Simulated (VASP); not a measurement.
**PdRh under changes of volume**

One of the cells (13.694 Å³/atom); the others are scaled copies at fixed shape and fractional positions:

```
Pd Rh
1.0
     1.34533    0.77673    4.36843
    -1.34533    0.77673    4.36843
     0.00000   -1.55345    4.36843
Pd Rh
1 1
Cartesian
  0.0000 0.0000 0.0000
  0.0000 0.0000 6.5527
```

The cell comes from a database or a generator and needn't be the stable form of this composition.

```yaml
Program: VASP 6.6.1
Functional: LDA
Potentials_or_basis: VASP PAW LDA potentials, release 64 (Pd, Rh_pv)
Cutoff: 520 eV
k_mesh: 10 × 10 × 10
Occupations: fermi-dirac, width 0.05 eV
Spin: no spin polarisation
```

```tsv
volume (Å³/atom)	energy over the lowest point (meV/atom)	pressure (GPa)
13.147	?	?
13.421	4.83	5.8
13.694	0.00	0.0
13.968	4.43	-5.1
14.242	17.02	-9.5
```

Task: What does the run at 13.147 Å³/atom give?

Result: Energy over the lowest point 20.12 meV/atom; pressure 12.3 GPa.

Worked out: A Birch-Murnaghan fit of order 2 (a polynomial in V^(-2/3)) to the other rows has its minimum at 13.70 Å³/atom with B0 = V·E''(V) = 267 GPa at fixed shape and positions, which overstates the stiffness. It gives 19.72 meV/atom at 13.147 Å³/atom, against the run's 20.12, and -dE/dV = 11.9 GPa, against 12.3.

Energies are extrapolated to zero smearing.

Time and hardware: 5 timed runs behind this (LDA equation of state; inputs of 2 atoms) needed 57 to 64 s of wall time each (median 60 s), on one MPI rank of Intel Xeon Platinum 8488C (Sapphire Rapids). Launch command: `mpirun -np 1 vasp_std > vasp.out`. The hosts were shared with other jobs.
